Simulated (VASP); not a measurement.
# NaCl: excitons from the Bethe-Salpeter equation

Wanted: the lowest vertical excitons of NaCl and its absorption. The cell is of the rock-salt type, one of the forms listed for this formula. The start is a cell from a database of measured crystal structures.

Calculated with VASP 6.6.1; PBE; plane waves and PAW (Cl_GW, Na_sv_GW), in the first sound run; inputs show where later runs differ.

The database entry behind the starting cell differs from later determinations by our own check (an axis about 0.4 % short against later determinations), so it need not match the best structure at ambient conditions.

## 1. The structure

The structure is cubic, space group Fm-3m (No. 225). The conventional cell has a = 5.620 Å, b = 5.620 Å, c = 5.620 Å, α = 90.00°, β = 90.00°, γ = 90.00°. Cl has 6 Na at 2.81 Å nearest. Na has 6 Cl at 2.81 Å nearest. Farther neighbours and most contacts between anions are not listed.

Coordinates:

```
Cl Na
1.0
     0.00000    2.81000    2.81000
     2.81000    0.00000    2.81000
     2.81000    2.81000    0.00000
Cl Na
1 1
Direct
  0.50000 0.50000 0.50000
  0.00000 0.00000 0.00000
```

## 2. Ground state

The orbitals come from a self-consistent PBE run with a tight EDIFF and a narrow smearing. KPOINTS_OPT adds the bands along a path, which shows whether the mesh holds the band edges.

Input file INCAR:

```
SYSTEM = NaCl
PREC = Accurate
ENCUT = 400
EDIFF = 1E-08
NELM = 100
ISMEAR = 0
SIGMA = 0.01
LREAL = .FALSE.
ALGO = Normal
GGA = PE
NBANDS = 14
LORBIT = 11
LWAVE = .TRUE.
LCHARG = .FALSE.
KPAR = 8
```

Input file POSCAR:

```
NaCl
1.0
    0.0000000000      2.8100000000      2.8100000000
    2.8100000000      0.0000000000      2.8100000000
    2.8100000000      2.8100000000      0.0000000000
Cl Na
1 1
Direct
    0.5000000000      0.5000000000      0.5000000000
    0.0000000000      0.0000000000      0.0000000000
```

Input file KPOINTS:

```
Automatic mesh
0
Gamma
8 8 8
0 0 0
```

Input file KPOINTS_OPT:

```
Line mode
12
Line-mode
Reciprocal
  0.00000000   0.00000000   0.00000000 GAMMA
  0.50000000   0.00000000   0.50000000 X

  0.50000000   0.00000000   0.50000000 X
  0.50000000   0.25000000   0.75000000 W

  0.50000000   0.25000000   0.75000000 W
  0.37500000   0.37500000   0.75000000 K

  0.37500000   0.37500000   0.75000000 K
  0.00000000   0.00000000   0.00000000 GAMMA

  0.00000000   0.00000000   0.00000000 GAMMA
  0.50000000   0.50000000   0.50000000 L

  0.50000000   0.50000000   0.50000000 L
  0.62500000   0.25000000   0.62500000 U

  0.62500000   0.25000000   0.62500000 U
  0.50000000   0.25000000   0.75000000 W

  0.50000000   0.25000000   0.75000000 W
  0.50000000   0.50000000   0.50000000 L

  0.50000000   0.50000000   0.50000000 L
  0.37500000   0.37500000   0.75000000 K

  0.62500000   0.25000000   0.62500000 U
  0.50000000   0.00000000   0.50000000 X
```

The projector-augmented-wave data sets are Cl_GW and Na_sv_GW (PBE family, release 64).

Command:

```sh
$ mpirun -np 8 vasp_std
```

The program printed:

```text
[banner, memory and clock lines left out]
running    8 mpi-ranks, on    1 nodes
 distrk:  each k-point on    1 cores,    8 groups
 distr:  one band on    1 cores,    1 groups

 POSCAR found type information on POSCAR ClNa
 POSCAR found :  2 types and       2 ions
|                                                                             |
|           W    W    AA    RRRRR   N    N  II  N    N   GGGG   !!!           |
|           W    W   A  A   R    R  NN   N  II  NN   N  G    G  !!!           |
|           W    W  A    A  R    R  N N  N  II  N N  N  G       !!!           |
|           W WW W  AAAAAA  RRRRR   N  N N  II  N  N N  G  GGG   !            |
|           WW  WW  A    A  R   R   N   NN  II  N   NN  G    G                |
|           W    W  A    A  R    R  N    N  II  N    N   GGGG   !!!           |
|                                                                             |
|     For optimal performance we recommend to set                             |
|       NCORE = 2 up to number-of-cores-per-socket                            |
|     NCORE specifies how many cores store one orbital (NPAR=cpu/NCORE).      |
|     This setting can greatly improve the performance of VASP for DFT.       |
|     The default, NCORE=1 might be grossly inefficient on modern             |
|     multi-core architectures or massively parallel machines. Do your        |
|     Unfortunately you need to use the default for GW and RPA                |
|     calculations (for HF NCORE is supported but not extensively tested      |
|     yet).                                                                   |
|                                                                             |

 LDA part: xc-table for (Slater+PW92), standard interpolation
 POSCAR, INCAR and KPOINTS ok, starting setup
 FFT: planning ... GRIDC
 FFT: planning ... GRID_SOFT
 FFT: planning ... GRID
 WAVECAR not read
 entering main loop
       N       E                     dE             d eps       ncg     rms          rms(c)
DAV:   1     0.114556666978E+03    0.11456E+03   -0.67243E+03   812   0.887E+02
DAV:   2    -0.315552879137E+01   -0.11771E+03   -0.11073E+03   950   0.277E+02
DAV:   3    -0.882173878240E+01   -0.56662E+01   -0.56304E+01  1070   0.604E+01
DAV:   4    -0.898036411947E+01   -0.15863E+00   -0.15855E+00  1116   0.107E+01
DAV:   5    -0.898544840274E+01   -0.50843E-02   -0.50839E-02  1202   0.176E+00    0.159E+00
DAV:   6    -0.885164320100E+01    0.13381E+00   -0.18105E-01  1034   0.339E+00    0.758E-01
DAV:   7    -0.884475379565E+01    0.68894E-02   -0.49648E-02  1162   0.148E+00    0.401E-01
DAV:   8    -0.885019150961E+01   -0.54377E-02   -0.78303E-03   872   0.862E-01    0.434E-02
DAV:   9    -0.885025148220E+01   -0.59973E-04   -0.17258E-04  1078   0.159E-01    0.210E-02
DAV:  10    -0.885031869087E+01   -0.67209E-04   -0.65280E-05   914   0.534E-02    0.226E-03
DAV:  11    -0.885032005558E+01   -0.13647E-05   -0.24642E-06  1034   0.122E-02    0.102E-03
DAV:  12    -0.885032041942E+01   -0.36384E-06   -0.56227E-07   914   0.670E-03    0.105E-03
DAV:  13    -0.885032026033E+01    0.15909E-06   -0.11287E-07  1046   0.420E-03    0.625E-05
DAV:  14    -0.885032024524E+01    0.15090E-07   -0.21824E-09   634   0.652E-04    0.231E-05
DAV:  15    -0.885032024419E+01    0.10507E-08   -0.38255E-10   598   0.226E-04
   1 F= -.88503202E+01 E0= -.88503202E+01  d E =-.317723E-38
 Start KPOINTS_OPT (optional k-point list driver)
k-point batch [1-29\120]
       N       E                     dE             ncg
DAV:   1    -0.413368498515E+04   -0.16134E+05      820
DAV:   2    -0.755305341143E+04   -0.34194E+04      920
DAV:   3    -0.771542750796E+04   -0.16237E+03     1040
DAV:   4    -0.772008186005E+04   -0.46544E+01     1178
DAV:   5    -0.772019075788E+04   -0.10890E+00     1082
DAV:   6    -0.772019555839E+04   -0.48005E-02     1224
DAV:   7    -0.772019560749E+04   -0.49100E-04     1094
DAV:   8    -0.772019560834E+04   -0.85524E-06     1212
DAV:   9    -0.772019560835E+04   -0.76470E-08      828
[...]
k-point batch [117-120\120]
       N       E                     dE             ncg
DAV:   1     0.119226228859E+05   -0.27306E+04      112
DAV:   2     0.114895983783E+05   -0.43302E+03      136
DAV:   3     0.114686205818E+05   -0.20978E+02      148
DAV:   4     0.114679840715E+05   -0.63651E+00      172
DAV:   5     0.114679699415E+05   -0.14130E-01      138
DAV:   6     0.114679696252E+05   -0.31626E-03      178
DAV:   7     0.114679696206E+05   -0.45642E-05      144
DAV:   8     0.114679696205E+05   -0.75455E-07      178
DAV:   9     0.114679696205E+05   -0.32378E-09      110
 writing wavefunctions
```

Wall time 12 s (8 MPI ranks of Intel Xeon Platinum 8259CL at 2.50GHz (Skylake/Cascade Lake), shared host); peak memory 1.4 GiB; 72 s of CPU time.

Lines that name or quote the potential files are left out of all logs, and their timing lines are given in words.

Parts of OUTCAR (step 2):

```text
ion  position               nearest neighbor table
   1  0.500  0.500  0.500-
   2  0.000  0.000  0.000-

  LATTYP: Found a face centered cubic cell.
 ALAT       =     5.6200000000

 Subroutine GETGRP returns: Found 48 space group operations
 (whereof 48 operations were pure point group operations)

The static configuration has the point symmetry O_h .

 Found     29 irreducible k-points:

   k-points           NKPTS =     29   k-points in BZ     NKDIM =     29   number of bands    NBANDS=     14

   dimension x,y,z NGX =    28 NGY =   28 NGZ =   28
   dimension x,y,z NGXF=    56 NGYF=   56 NGZF=   56

   ENCUT  =  400.0 eV  29.40 Ry    5.42 a.u.   6.48  6.48  6.48*2*pi/ulx,y,z

   NELECT =      16.0000    total number of electrons

 k-points in reciprocal lattice and weights: Automatic mesh
   0.00000000  0.00000000  0.00000000       0.002
   0.12500000  0.00000000  0.00000000       0.016
   0.25000000  0.00000000  0.00000000       0.016
   0.37500000  0.00000000  0.00000000       0.016
   0.50000000  0.00000000  0.00000000       0.008
   0.12500000  0.12500000  0.00000000       0.012
   0.25000000  0.12500000  0.00000000       0.047
   0.37500000  0.12500000  0.00000000       0.047
   0.50000000  0.12500000  0.00000000       0.047
[...]
-0.37500000  0.50000000  0.12500000       0.023
  -0.25000000  0.50000000  0.25000000       0.012

 average (electrostatic) potential at core
       1 -84.2180       2 -55.7846

 E-fermi :  -0.7869

 k-point     1 :       0.0000    0.0000    0.0000
  band No.  band energies     occupation
    ...
      4     -21.6719      2.00000
      5     -13.5585      2.00000
      6      -0.8754      2.00000
      7      -0.8754      2.00000
      8      -0.8754      2.00000
      9       4.2803      0.00000
     10      10.1739      0.00000
     11      10.1739      0.00000
     12      10.1739      0.00000
     13      12.2606      0.00000
    ...

 k-point     2 :       0.1250    0.0000    0.0000
  band No.  band energies     occupation
    ...
      4     -21.6727      2.00000
      5     -13.5104      2.00000
      6      -1.2490      2.00000
      7      -0.9170      2.00000
      8      -0.9170      2.00000
      9       4.7796      0.00000
     10       9.6562      0.00000
     11      10.3656      0.00000
     12      10.3656      0.00000
     13      12.0258      0.00000
    ...

 k-point     3 :       0.2500    0.0000    0.0000
  band No.  band energies     occupation
    ...
      4     -21.6737      2.00000
      5     -13.3912      2.00000
      6      -1.9871      2.00000
      7      -1.0141      2.00000
      8      -1.0141      2.00000
      9       5.7530      0.00000
     10       9.1300      0.00000
     11      10.4574      0.00000
     12      10.4574      0.00000
     13      12.2559      0.00000
    ...

  Total        0.0209647      0.0209647      0.0209647      0.0000000      0.0000000     -0.0000000
  in kB        0.7569213      0.7569213      0.7569213      0.0000000      0.0000000     -0.0000000
  external PRESSURE =       0.7569213 kB  Pullay stress =       0.0000000 kB

  energy-cutoff  :      400.00
  volume of cell :       44.38
      direct lattice vectors                 reciprocal lattice vectors
     0.000000000  2.810000000  2.810000000    -0.177935943  0.177935943  0.177935943
     2.810000000  0.000000000  2.810000000     0.177935943 -0.177935943  0.177935943
     2.810000000  2.810000000  0.000000000     0.177935943  0.177935943 -0.177935943

 POSITION                                       TOTAL-FORCE (eV/Angst)
 -----------------------------------------------------------------------------------
      2.81000      2.81000      2.81000         0.000000     -0.000000     -0.000000
      0.00000      0.00000      0.00000         0.000000      0.000000      0.000000
 -----------------------------------------------------------------------------------
    total drift:                                0.000000      0.000000      0.000000

  FREE ENERGIE OF THE ION-ELECTRON SYSTEM (eV)
  ---------------------------------------------------
  free  energy   TOTEN  =        -8.8503202442 eV

  energy  without entropy=       -8.8503202442  energy(sigma->0) =       -8.85032024

 total charge
# of ion       s       p       d       tot
------------------------------------------
    1        1.570   3.537   0.002   5.109
    2        2.002   5.984   0.016   8.002
--------------------------------------------------
tot          3.572   9.521   0.018  13.111

[... 3 further parts left out ...]
```

This step gave:

| Item | Value |
| --- | --- |
| free energy (TOTEN) | -8.850 eV |
| Fermi energy | -0.7869 eV |
| pressure | 0.07569 GPa |
| least gap on mesh and path | 5.156 eV |
| least direct gap on mesh and path | 5.156 eV |

The highest empty bands on the path are converged less tightly, to about 0.1 eV. Electronic bands along the path, in eV, zero at the valence-band top; v1 is the highest filled band, c1 the lowest empty one:

```
          point     v3     v2     v1    c1     c2     c3     c4
              Γ   0.00   0.00   0.00  5.16  11.05  11.05  11.05
0.45 of the way  -0.96  -0.28  -0.28  6.90   9.28  11.04  12.19
              X  -1.69  -0.61  -0.61  7.56   8.04  11.40  14.88
0.45 of the way  -1.58  -0.77  -0.68  7.99   8.45  10.97  12.94
              W  -1.21  -1.21  -0.76  8.85   9.70   9.70  11.37
0.55 of the way  -1.38  -1.12  -0.61  8.52   9.12  10.36  12.02
              K  -1.43  -1.13  -0.50  8.24   9.04  10.59  12.74
0.45 of the way  -1.33  -0.56  -0.19  7.59   9.64  10.55  11.79
              Γ   0.00   0.00   0.00  5.16  11.05  11.05  11.05
0.45 of the way  -0.98  -0.12  -0.12  6.46  10.05  11.36  11.36
              L  -1.95  -0.27  -0.27  7.28  10.72  10.92  10.92
0.55 of the way  -1.70  -0.76  -0.37  8.18   9.67  10.38  11.66
              U  -1.43  -1.13  -0.50  8.24   9.04  10.59  12.74
0.55 of the way  -1.36  -1.12  -0.65  8.61   9.17  10.27  11.85
              W  -1.21  -1.21  -0.76  8.85   9.70   9.70  11.37
0.45 of the way  -1.63  -0.84  -0.45  8.50   9.44  10.20  11.78
              L  -1.95  -0.27  -0.27  7.28  10.72  10.92  10.92
0.45 of the way  -1.78  -0.63  -0.35  7.97   9.88  10.50  11.45
              K  -1.43  -1.13  -0.50  8.24   9.04  10.59  12.74
      jump to U  -1.43  -1.13  -0.50  8.24   9.04  10.59  12.74
0.45 of the way  -1.61  -0.80  -0.57  7.83   8.37  11.11  13.62
              X  -1.69  -0.61  -0.61  7.56   8.04  11.40  14.88
```

Of the projections kept (Cl, Na), the largest for each band there; the rest of the weight can lie on other orbitals:

```
point       v3       v2       v1       c1       c2       c3       c4
    Γ  Cl 0.99  Cl 0.99  Cl 0.99  Cl 0.85  Cl 0.79  Cl 0.79  Cl 0.79
    X  Cl 0.95  Cl 0.97  Cl 0.97  Cl 0.70  Cl 0.73  Cl 0.81  Cl 0.50
    W  Cl 0.96  Cl 0.96  Cl 0.99  Cl 0.78  Cl 0.83  Cl 0.83  Na 0.52
    K  Cl 0.95  Cl 0.98  Cl 0.98  Cl 0.64  Cl 0.85  Cl 0.83  Cl 0.60
    Γ  Cl 0.99  Cl 0.99  Cl 0.99  Cl 0.85  Cl 0.79  Cl 0.79  Cl 0.79
    L  Cl 0.98  Cl 0.99  Cl 0.99  Cl 0.60  Cl 0.90  Cl 0.58  Cl 0.58
```

The electronic bands as a text plot (rows in eV, shown from -2.0 to 10.9 only):

```
   10.7 |++  +++    +   ++   +  ++ ++   +++++  ++     +++++  ++
   10.1 |  +         + +  + +  +     +++   ++++  +  +++   +++
    9.6 |   +        ++   +++++              +   +++ +     ++
    9.0 |    +      ++++++                    +++ +++        +
    8.5 |     ++   ++  +++++                 +++++          ++++
    8.0 |      +++++        +               +        ++   ++  +++
    7.4 |    ++ +++          +          ++++           +++      +
    6.9 |                     +       ++
    6.4 |   +                        +
    5.8 |  +                   ++   +
    5.3 |++                      +++
    4.8 |
    4.2 |
    3.7 |
    3.1 |
    2.6 |
    2.1 |
    1.5 |
    1.0 |
    0.5 |
   -0.1 |****              *****************           ****
   -0.6 |  **************** ****    **     *************  *******
   -1.1 |    **     ******** **       *      ********       ***
   -1.7 |      ******   *****          *********    ********* ***
         Γ       X    W  K        Γ      L     U  W     L   K|U X
```

The cell has a gap of 5.16 eV on mesh and path.

## 3. Empty bands

ALGO = Exact makes the empty bands from the converged ground state in one step. LOPTICS writes the k-derivatives of the orbitals (WAVEDER), which give the long-wavelength limit of the screening.

Input file INCAR:

```
SYSTEM = NaCl
PREC = Accurate
ENCUT = 400
ISMEAR = 0
SIGMA = 0.01
LREAL = .FALSE.
GGA = PE
NBANDS = 104
ALGO = Exact
NELM = 1
LWAVE = .TRUE.
LCHARG = .FALSE.
LOPTICS = .TRUE.
NEDOS = 1000
CSHIFT = 0.1
```

POSCAR is that of step 2.

KPOINTS is that of step 2.

Command:

```sh
$ mpirun -np 8 vasp_std
```

The program printed:

```text
[banner, memory and clock lines left out]
running    8 mpi-ranks, on    1 nodes
 distrk:  each k-point on    8 cores,    1 groups
 distr:  one band on    1 cores,    8 groups

 POSCAR found type information on POSCAR ClNa
 POSCAR found :  2 types and       2 ions
 [... a notice as in an earlier step ...]

 LDA part: xc-table for (Slater+PW92), standard interpolation
 found WAVECAR, reading the header
  number of bands has changed, file:    14 present:   104
  trying to continue reading WAVECAR, but it might fail
 POSCAR, INCAR and KPOINTS ok, starting setup
 FFT: planning ... GRIDC
 FFT: planning ... GRID_SOFT
 FFT: planning ... GRID
 reading WAVECAR
 random initialization beyond band           14
 the WAVECAR file was read successfully
 initial charge from wavefunction
 entering main loop
       N       E                     dE             d eps       ncg     rms          rms(c)
DIA:   1    -0.885032024569E+01   -0.88503E+01    0.00000E+00     0   0.000E+00
   1 F= -.88503202E+01 E0= -.88503202E+01  d E =-.109813-107
 writing wavefunctions
 optical routines
 imaginary and real dielectric function
 recalculating local potential from charge density
 direction            1
 direction            2
 direction            3
```

The job ended after 13 s (8 MPI ranks; peak memory 1.4 GiB; 82 s of CPU time).

From OUTCAR (step 3):

```text
The static configuration has the point symmetry O_h .

 Found     29 irreducible k-points:

   k-points           NKPTS =     29   k-points in BZ     NKDIM =     29   number of bands    NBANDS=    104

   NELECT =      16.0000    total number of electrons

 E-fermi :  -0.7211

 k-point     2 :       0.1250    0.0000    0.0000
  band No.  band energies     occupation
    ...
      4     -21.6726      2.00000
      5     -13.5104      2.00000
      6      -1.2490      2.00000
      7      -0.9170      2.00000
      8      -0.9170      2.00000
      9       4.7796      0.00000
     10       9.6562      0.00000
     11      10.3656      0.00000
     12      10.3656      0.00000
     13      12.0258      0.00000
    ...

 k-point     5 :       0.5000    0.0000    0.0000
  band No.  band energies     occupation
    ...
      4     -21.6744      2.00000
      5     -13.2137      2.00000
      6      -2.8275      2.00000
      7      -1.1444      2.00000
      8      -1.1444      2.00000
      9       6.4039      0.00000
     10       9.8485      0.00000
     11      10.0434      0.00000
     12      10.0434      0.00000
     13      14.2140      0.00000
    ...

  Total        0.0204873      0.0204873      0.0204873      0.0000000      0.0000000     -0.0000000
  in kB        0.7396836      0.7396836      0.7396836      0.0000000      0.0000000     -0.0000000
  external PRESSURE =       0.7396836 kB  Pullay stress =       0.0000000 kB

 POSITION                                       TOTAL-FORCE (eV/Angst)
 -----------------------------------------------------------------------------------
      2.81000      2.81000      2.81000         0.000000      0.000000      0.000000
      0.00000      0.00000      0.00000        -0.000000     -0.000000     -0.000000
 -----------------------------------------------------------------------------------
    total drift:                                0.000000      0.000000      0.000000

  FREE ENERGIE OF THE ION-ELECTRON SYSTEM (eV)
  ---------------------------------------------------
  free  energy   TOTEN  =        -8.8503202457 eV

  energy  without entropy=       -8.8503202457  energy(sigma->0) =       -8.85032025

 plasma frequency squared (from intraband transitions) (eV^2)
  --------------------------------------------------------------------------------------
       0.000      -0.000      -0.000
      -0.000       0.000      -0.000
       0.000      -0.000       0.000

[... 11 parts as in an earlier step ...]

[... 1 further part left out ...]
```

The gap is read on the k-mesh alone, so it is an upper bound where the band edges lie off the mesh.

Numbers from this step:

```yaml
gap_on_the_k_mesh: 5.156 eV
least_direct_gap_on_the_k_mesh: 5.156 eV
```

WAVECAR now holds 104 bands for 16 electrons. Its independent-particle dielectric tensor has xx, yy, zz = 2.8, 2.8, 2.8 on this mesh, which isn't tested for convergence in mesh or bands and lacks local fields.

(Continued in part 2 of 3.)

[Lines on the potential files, build, host, timing and source positions are cut from VASP's logs without a mark.]

[Logs are printed without paths, hosts, clocks, repeated set-up lines and the standing remarks that a program may print on its own settings, such as how far it seeks lower states.]

[Hosts, paths, dates, database ids (printed as entryN), source tags and the programs' standing remarks are cut or masked in the printed files.]

[Pressures printed for these runs are not shown converged in the cutoff: they can be off by several GPa and have the wrong sign.]

[In band tables of VASP the shares of atoms and orbitals are scaled to a sum of 1 inside the atoms' spheres.]
